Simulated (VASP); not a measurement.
# LaIn (Pm-3m) in VASP: single point with r2SCAN

Aim: the single point of LaIn with r2SCAN.

Everything below comes from runs of VASP 6.6.1. Logs are shortened: lines on timing, memory, paths and dates and some standing lists are left out, and cuts for length are marked.

**1. The cell of the first run**

Symmetry: Pm-3m, No. 221, cubic system. Conventional cell: a = 3.959 Å, b = 3.959 Å, c = 3.959 Å, α = 90.00°, β = 90.00°, γ = 90.00°. La (site symmetry m-3m) has 8 In at 3.43 Å and 6 La at 3.96 Å within 4.5 Å. Within 4.5 Å of In (site symmetry m-3m) lie 8 La at 3.43 Å and 6 In at 3.96 Å.

**2. Single point, r2SCAN**

Input file POSCAR:

```
LaIn
1.0
    3.9589979949      0.0000000000      0.0000000000
    0.0000000000      3.9589979949      0.0000000000
    0.0000000000      0.0000000000      3.9589979949
La In
1 1
Direct
    0.5000000000      0.5000000000      0.5000000000
    0.0000000000      0.0000000000      0.0000000000
```

Input file INCAR.step1:

```
SYSTEM = LaIn
ALGO = Normal ; EDIFF = 1E-5
ENCUT = 550 ; GGA = PE
GGA_COMPAT = .False. ; ISMEAR = -1
LASPH = .True. ; LCHARG = .False.
LMAXMIX = 6 ; LREAL = .False.
LWAVE = .True. ; NBANDS = 19
NELM = 200 ; PREC = Accurate
SIGMA = 0.1
```

Input file INCAR.step2:

```
SYSTEM = LaIn
ALGO = Normal ; EDIFF = 1E-6
ENCUT = 550 ; GGA_COMPAT = .False.
ISIF = 2 ; ISMEAR = -1
ISTART = 1 ; LASPH = .True.
LCHARG = .True. ; LELF = .True.
LMAXMIX = 6 ; LMIXTAU = .True.
LREAL = .False. ; LVHAR = .True.
LWAVE = .False. ; METAGGA = R2SCAN
NBANDS = 19 ; NELM = 200
PREC = Accurate ; SIGMA = 0.1
```

Input file KPOINTS:

```
k-points
0
Gamma
  12 12 12
  0 0 0
```

Potentials or basis: VASP PAW PBE potentials, release 64 (La, In_d).

Started as:

```
$ cat potpaw_PBE.64/La/POTCAR potpaw_PBE.64/In_d/POTCAR > POTCAR
$ cp INCAR.step1 INCAR
$ mpirun -np 1 vasp_std > vasp.out
$ cp INCAR.step2 INCAR
$ mpirun -np 1 vasp_std > vasp.out
```

OUTCAR:

```text
SYSTEM = LaIn
   EDIFF = 1E-6
   ENCUT = 550
   ISIF = 2
   ISMEAR = -1
   ISTART = 1
   LASPH = .True.
   LREAL = .False.
   METAGGA = R2SCAN
   NELM = 200
   PREC = Accurate

 ion  position               nearest neighbor table
   1  0.500  0.500  0.500-   2 3.43   2 3.43   2 3.43   2 3.43   2 3.43   2 3.43   2 3.43   2 3.43

   2  0.000  0.000  0.000-   1 3.43   1 3.43   1 3.43   1 3.43   1 3.43   1 3.43   1 3.43   1 3.43

  LATTYP: Found a simple cubic cell.
 ALAT       =     3.9589979949

  Lattice vectors:

 A1 = (   3.9589979949,   0.0000000000,   0.0000000000)
 A2 = (   0.0000000000,   3.9589979949,   0.0000000000)
 A3 = (   0.0000000000,   0.0000000000,   3.9589979949)

Analysis of symmetry for initial positions (statically):
=====================================================================
 Subroutine PRICEL returns:
 Original cell was already a primitive cell.

 Routine SETGRP: Setting up the symmetry group for a
 simple cubic supercell.

 Subroutine GETGRP returns: Found 48 space group operations
 (whereof 48 operations were pure point group operations)
 out of a pool of 48 trial point group operations.

The static configuration has the point symmetry O_h .

Analysis of symmetry for dynamics (positions and initial velocities):
=====================================================================
 Subroutine PRICEL returns:
 Original cell was already a primitive cell.

 Routine SETGRP: Setting up the symmetry group for a
 simple cubic supercell.

 Subroutine GETGRP returns: Found 48 space group operations
 (whereof 48 operations were pure point group operations)
 out of a pool of 48 trial point group operations.

The dynamic configuration has the point symmetry O_h .

 Subroutine INISYM returns: Found 48 space group operations
 (whereof 48 operations are pure point group operations),
 and found     1 'primitive' translations

----------------------------------------------------------------------------------------

                                     Primitive cell

  volume of cell :      62.0520

  direct lattice vectors                    reciprocal lattice vectors
     3.958997995  0.000000000  0.000000000     0.252589166  0.000000000  0.000000000
     0.000000000  3.958997995  0.000000000     0.000000000  0.252589166  0.000000000
     0.000000000  0.000000000  3.958997995     0.000000000  0.000000000  0.252589166

  length of vectors
     3.958997995  3.958997995  3.958997995     0.252589166  0.252589166  0.252589166

  position of ions in fractional coordinates (direct lattice)
     0.500000000  0.500000000  0.500000000
     0.000000000  0.000000000  0.000000000

  ion indices of the primitive-cell ions
   primitive index   ion index
                 1           1
                 2           2

----------------------------------------------------------------------------------------

 KPOINTS: k-points

Automatic generation of k-mesh.
 Grid dimensions read from file:
 generate k-points for:   12   12   12

 Generating k-lattice:

  Cartesian coordinates                     Fractional coordinates (reciprocal lattice)
     0.021049097  0.000000000  0.000000000     0.083333333  0.000000000  0.000000000
     0.000000000  0.021049097  0.000000000     0.000000000  0.083333333  0.000000000
     0.000000000  0.000000000  0.021049097     0.000000000  0.000000000  0.083333333

  Length of vectors
     0.021049097  0.021049097  0.021049097

  Shift w.r.t. Gamma in fractional coordinates (k-lattice)
     0.000000000  0.000000000  0.000000000

 Subroutine IBZKPT returns following result:
 ===========================================

 Found     84 irreducible k-points:

 Following reciprocal coordinates:
            Coordinates               Weight
  0.000000  0.000000  0.000000      1.000000
  0.083333  0.000000  0.000000      6.000000
  0.166667  0.000000  0.000000      6.000000
  0.250000  0.000000  0.000000      6.000000
  0.333333  0.000000  0.000000      6.000000
  0.416667  0.000000  0.000000      6.000000
[... 16 lines left out ...]
  0.333333  0.333333  0.000000     12.000000
  0.416667  0.333333  0.000000     24.000000
 [... further k-points ...]
   k-points           NKPTS =     84   k-points in BZ     NKDIM =     84   number of bands    NBANDS=     19
   number of dos      NEDOS =    301   number of ions     NIONS =      2
   total plane-waves  NPLWV =  27000
   dimension x,y,z NGX =    30 NGY =   30 NGZ =   30
   dimension x,y,z NGXF=    60 NGYF=   60 NGZF=   60
   ions per type =               1   1
   NGX,Y,Z   is equivalent  to a cutoff of  12.60, 12.60, 12.60 a.u.
   NGXF,Y,Z  is equivalent  to a cutoff of  25.20, 25.20, 25.20 a.u.
 SYSTEM =  LaIn
   PREC   = accura    normal or accurate (medium, high low for compatibility)
   ISTART =      1    job   : 0-new  1-cont  2-samecut
   ICHARG =      0    charge: 1-file 2-atom 10-const
   ISPIN  =      1    spin polarized calculation?
   LNONCOLLINEAR =      F non collinear calculations
   LSORBIT =      F    spin-orbit coupling
   LASPH  =      T    aspherical Exc in radial PAW
   ENCUT  =  550.0 eV  40.42 Ry    6.36 a.u.   7.57  7.57  7.57*2*pi/ulx,y,z
   NELM   =    200;   NELMIN=  2; NELMDL=  0     # of ELM steps
   EDIFF  = 0.1E-05   stopping-criterion for ELM
   LREAL  =      F    real-space projection
[... 7 lines left out ...]
   TEBEG  =    0.0;   TEEND  =   0.0 temperature during run
   PSTRESS=    0.0 pullay stress
   NELECT =      24.0000    total number of electrons
   NUPDOWN=      -1.0000    fix difference up-down
   EMIN   =  10.00;   EMAX   =-10.00  energy-range for DOS
   EFERMI =   0.00;   METHOD = LEGACY
   ISMEAR =    -1;   SIGMA  =   0.10  broadening in eV -4-tet -1-fermi 0-gaus
   EFERMI_NEDOS =   21; number of points for ismear=-14 and -15
   IALGO  =     38    algorithm
   IMIX   =      4    mixing-type and parameters
     AMIX     =   0.40;   BMIX     =  1.00
     AMIX_MAG =   1.60;   BMIX_MAG =  1.00
  volume/ion in A,a.u.               =      31.03       209.37
  Fermi-wavevector in a.u.,A,eV,Ry     =   1.192779  2.254025 19.357303  1.422722
  Thomas-Fermi vector in A             =   2.328809
   LORBIT       =      0    0 simple, 1 ext, 2 COOP (PROOUT), +10 PAW based schemes
   METAGGA = R2SCAN    functional components
   LHFCALC =     F    Hartree Fock is set to
   AEXX    =    0.0000 exact exchange contribution
   IVDW    =     0    specifies the selected vdW correction
   LEPSILON=     F    determine dielectric tensor
   LRPA    =     F    only Hartree local field effects (RPA)
 non-spin polarized calculation
  energy-cutoff  :      550.00
  volume of cell :       62.05
 maximum number of plane-waves:      1856
   NGX = 15   NGY = 15   NGZ = 15

 number of electron      24.0000016 magnetization

 Free energy of the ion-electron system (eV)
  ---------------------------------------------------
  ext. energy  EPLUGINS =         0.00000000
  ---------------------------------------------------
  free energy    TOTEN  =       -53.62990672 eV

  energy without entropy =      -53.59613973  energy(sigma->0) =      -53.61302322

 E-fermi :   7.9747     XC(G=0): -10.6436

 val. band max:        7.9362762621   @ k =   0.4167   0.1667   0.0000
 cond. band min:       7.9991898028   @ k =   0.4167   0.3333   0.3333
 fundamental gap:      0.0629135407
 Fermi energy:         7.9747056507

 k-point     1 :       0.0000    0.0000    0.0000
  band No.  band energies     occupation
      1     -26.3046      2.00000
      2      -9.3754      2.00000
      3      -9.3754      2.00000
      4      -9.3754      2.00000
      5      -6.7952      2.00000
      6      -6.7952      2.00000
[... 11 lines left out ...]
     18       9.9447      0.00000
     19      10.1619      0.00000

 k-point     2 :       0.0833    0.0000    0.0000
  band No.  band energies     occupation
      1     -26.3021      2.00000
      2      -9.4155      2.00000
      3      -9.3743      2.00000
      4      -9.3743      2.00000
      5      -6.7946      2.00000
      6      -6.7875      2.00000
[... 11 lines left out ...]
     18       9.9464      0.00000
     19      10.1587      0.00000

 k-point     3 :       0.1667    0.0000    0.0000
  band No.  band energies     occupation
      1     -26.2951      2.00000
      2      -9.5226      2.00000
      3      -9.3713      2.00000
      4      -9.3713      2.00000
      5      -6.7929      2.00000
      6      -6.7667      2.00000
[... 11 lines left out ...]
     18       9.9532      0.00000
     19      10.1502      0.00000

 k-point     4 :       0.2500    0.0000    0.0000
  band No.  band energies     occupation
      1     -26.2855      2.00000
      2      -9.6636      2.00000
      3      -9.3671      2.00000
      4      -9.3671      2.00000
      5      -6.7906      2.00000
      6      -6.7458      2.00000
[... 11 lines left out ...]
     18       9.9666      0.00000
     19      10.1389      0.00000

 k-point     5 :       0.3333    0.0000    0.0000
  band No.  band energies     occupation
      1     -26.2759      2.00000
      2      -9.7991      2.00000
      3      -9.3630      2.00000
      4      -9.3630      2.00000
      5      -6.7883      2.00000
      6      -6.7446      2.00000
[... 11 lines left out ...]
     18       9.9825      0.00000
     19      10.1279      0.00000

 k-point     6 :       0.4167    0.0000    0.0000
  band No.  band energies     occupation
      1     -26.2689      2.00000
      2      -9.8952      2.00000
      3      -9.3601      2.00000
      4      -9.3601      2.00000
      5      -6.7866      2.00000
      6      -6.7438      2.00000
[... 11 lines left out ...]
     18       9.9946      0.00000
     19      10.1202      0.00000

 k-point     7 :       0.5000    0.0000    0.0000
  band No.  band energies     occupation
      1     -26.2663      2.00000
      2      -9.9298      2.00000
      3      -9.3590      2.00000
      4      -9.3590      2.00000
      5      -6.7860      2.00000
      6      -6.7435      2.00000
[... 11 lines left out ...]
     18       9.9990      0.00000
     19      10.1171      0.00000

 k-point     8 :       0.0833    0.0833    0.0000
  band No.  band energies     occupation
      1     -26.2995      2.00000
      2      -9.4205      2.00000
      3      -9.4070      2.00000
      4      -9.3729      2.00000
      5      -6.7906      2.00000
      6      -6.7835      2.00000
[... 256 lines left out ...]
 k-point    20 :       0.3333    0.2500    0.0000
  band No.  band energies     occupation
      1     -26.2578      2.00000
      2      -9.7529      2.00000
      3      -9.6045      2.00000
      4      -9.3293      2.00000
      5      -6.7660      2.00000
      6      -6.7655      2.00000
[... 11 lines left out ...]
     18      10.0896      0.00000
     19      10.1152      0.00000

 k-point    21 :       0.4167    0.2500    0.0000
  band No.  band energies     occupation
      1     -26.2510      2.00000
      2      -9.8388      2.00000
      3      -9.5932      2.00000
      4      -9.3200      2.00000
      5      -6.7645      2.00000
      6      -6.7642      2.00000
[... 11 lines left out ...]
     18      10.0993      0.00000
     19      10.1230      0.00000

 k-point    22 :       0.5000    0.2500    0.0000
  band No.  band energies     occupation
      1     -26.2485      2.00000
      2      -9.8701      2.00000
      3      -9.5888      2.00000
      4      -9.3166      2.00000
      5      -6.7636      2.00000
      6      -6.7618      2.00000
[... 11 lines left out ...]
     18      10.1006      0.00000
     19      10.1327      0.00000

 k-point    23 :       0.3333    0.3333    0.0000
  band No.  band energies     occupation
      1     -26.2487      2.00000
      2      -9.7428      2.00000
      3      -9.7073      2.00000
      4      -9.3122      2.00000
      5      -6.7736      2.00000
      6      -6.7719      2.00000
[... 11 lines left out ...]
     18      10.1150      0.00000
     19      10.1474      0.00000

 k-point    24 :       0.4167    0.3333    0.0000
  band No.  band energies     occupation
      1     -26.2420      2.00000
      2      -9.8102      2.00000
      3      -9.7057      2.00000
      4      -9.2996      2.00000
      5      -6.7821      2.00000
      6      -6.7730      2.00000
[... 11 lines left out ...]
     18      10.1310      0.00000
     19      10.1819      0.00000

 [... further k-points ...]
[... 5 lines left out ...]
  --------------------------------------------------------------------------------------
  -------------------------------------------------------------------------------------
  Total       -0.0345374     -0.0345374     -0.0345374     -0.0000000      0.0000000     -0.0000000
  in kB       -0.8917522     -0.8917522     -0.8917522     -0.0000000      0.0000000     -0.0000000
  external PRESSURE =      -0.8917522 kB  Pullay stress =       0.0000000 kB

 VOLUME and BASIS-vectors are now :
 -----------------------------------------------------------------------------
  energy-cutoff  :      550.00
  volume of cell :       62.05
      direct lattice vectors                 reciprocal lattice vectors
     3.958997995  0.000000000  0.000000000     0.252589166  0.000000000  0.000000000
     0.000000000  3.958997995  0.000000000     0.000000000  0.252589166  0.000000000
     0.000000000  0.000000000  3.958997995     0.000000000  0.000000000  0.252589166

 POSITION                                       TOTAL-FORCE (eV/Angst)
 -----------------------------------------------------------------------------------
      1.97950      1.97950      1.97950         0.000000      0.000000      0.000000
      0.00000      0.00000      0.00000         0.000000      0.000000      0.000000
 -----------------------------------------------------------------------------------
    total drift:                                0.000000      0.000000     -0.000000

  FREE ENERGIE OF THE ION-ELECTRON SYSTEM (eV)
  ---------------------------------------------------
  free  energy   TOTEN  =       -53.6299067223 eV

  energy  without entropy=      -53.5961397267  energy(sigma->0) =      -53.61302322
```

Wall time 13 min (1 thread of Intel Xeon 8259CL, shared host); peak memory 0.28 GiB.

What came out:

```yaml
Free_energy: -53.6299 eV
Pressure: -0.1 GPa
Band_gap_on_the_k_mesh: zero (bands 12 and 13 overlap by 2.84 eV)
```

Levels at points of the mesh, in eV from the Fermi level:
```
           k point  band 10  band 11  band 12  band 13  band 14  band 15
(0.00, 0.00, 0.00)    -7.39    -0.45    -0.45     1.57     1.57     1.57
(0.50, 0.00, 0.00)    -5.18    -3.30     0.10     0.55     0.55     1.67
(0.50, 0.50, 0.00)    -5.47    -0.73    -0.73     0.11     1.69     1.93
(0.50, 0.50, 0.50)    -3.23    -2.66    -2.66    -2.66     2.00     2.00
```

Caveat: the PAW data sets were made with another functional, which shifts forces and pressure a little; spin-orbit coupling is left out, which moves the levels of the heavy elements.

The gap in the log of VASP goes by the Fermi energy; the results here count the filled bands.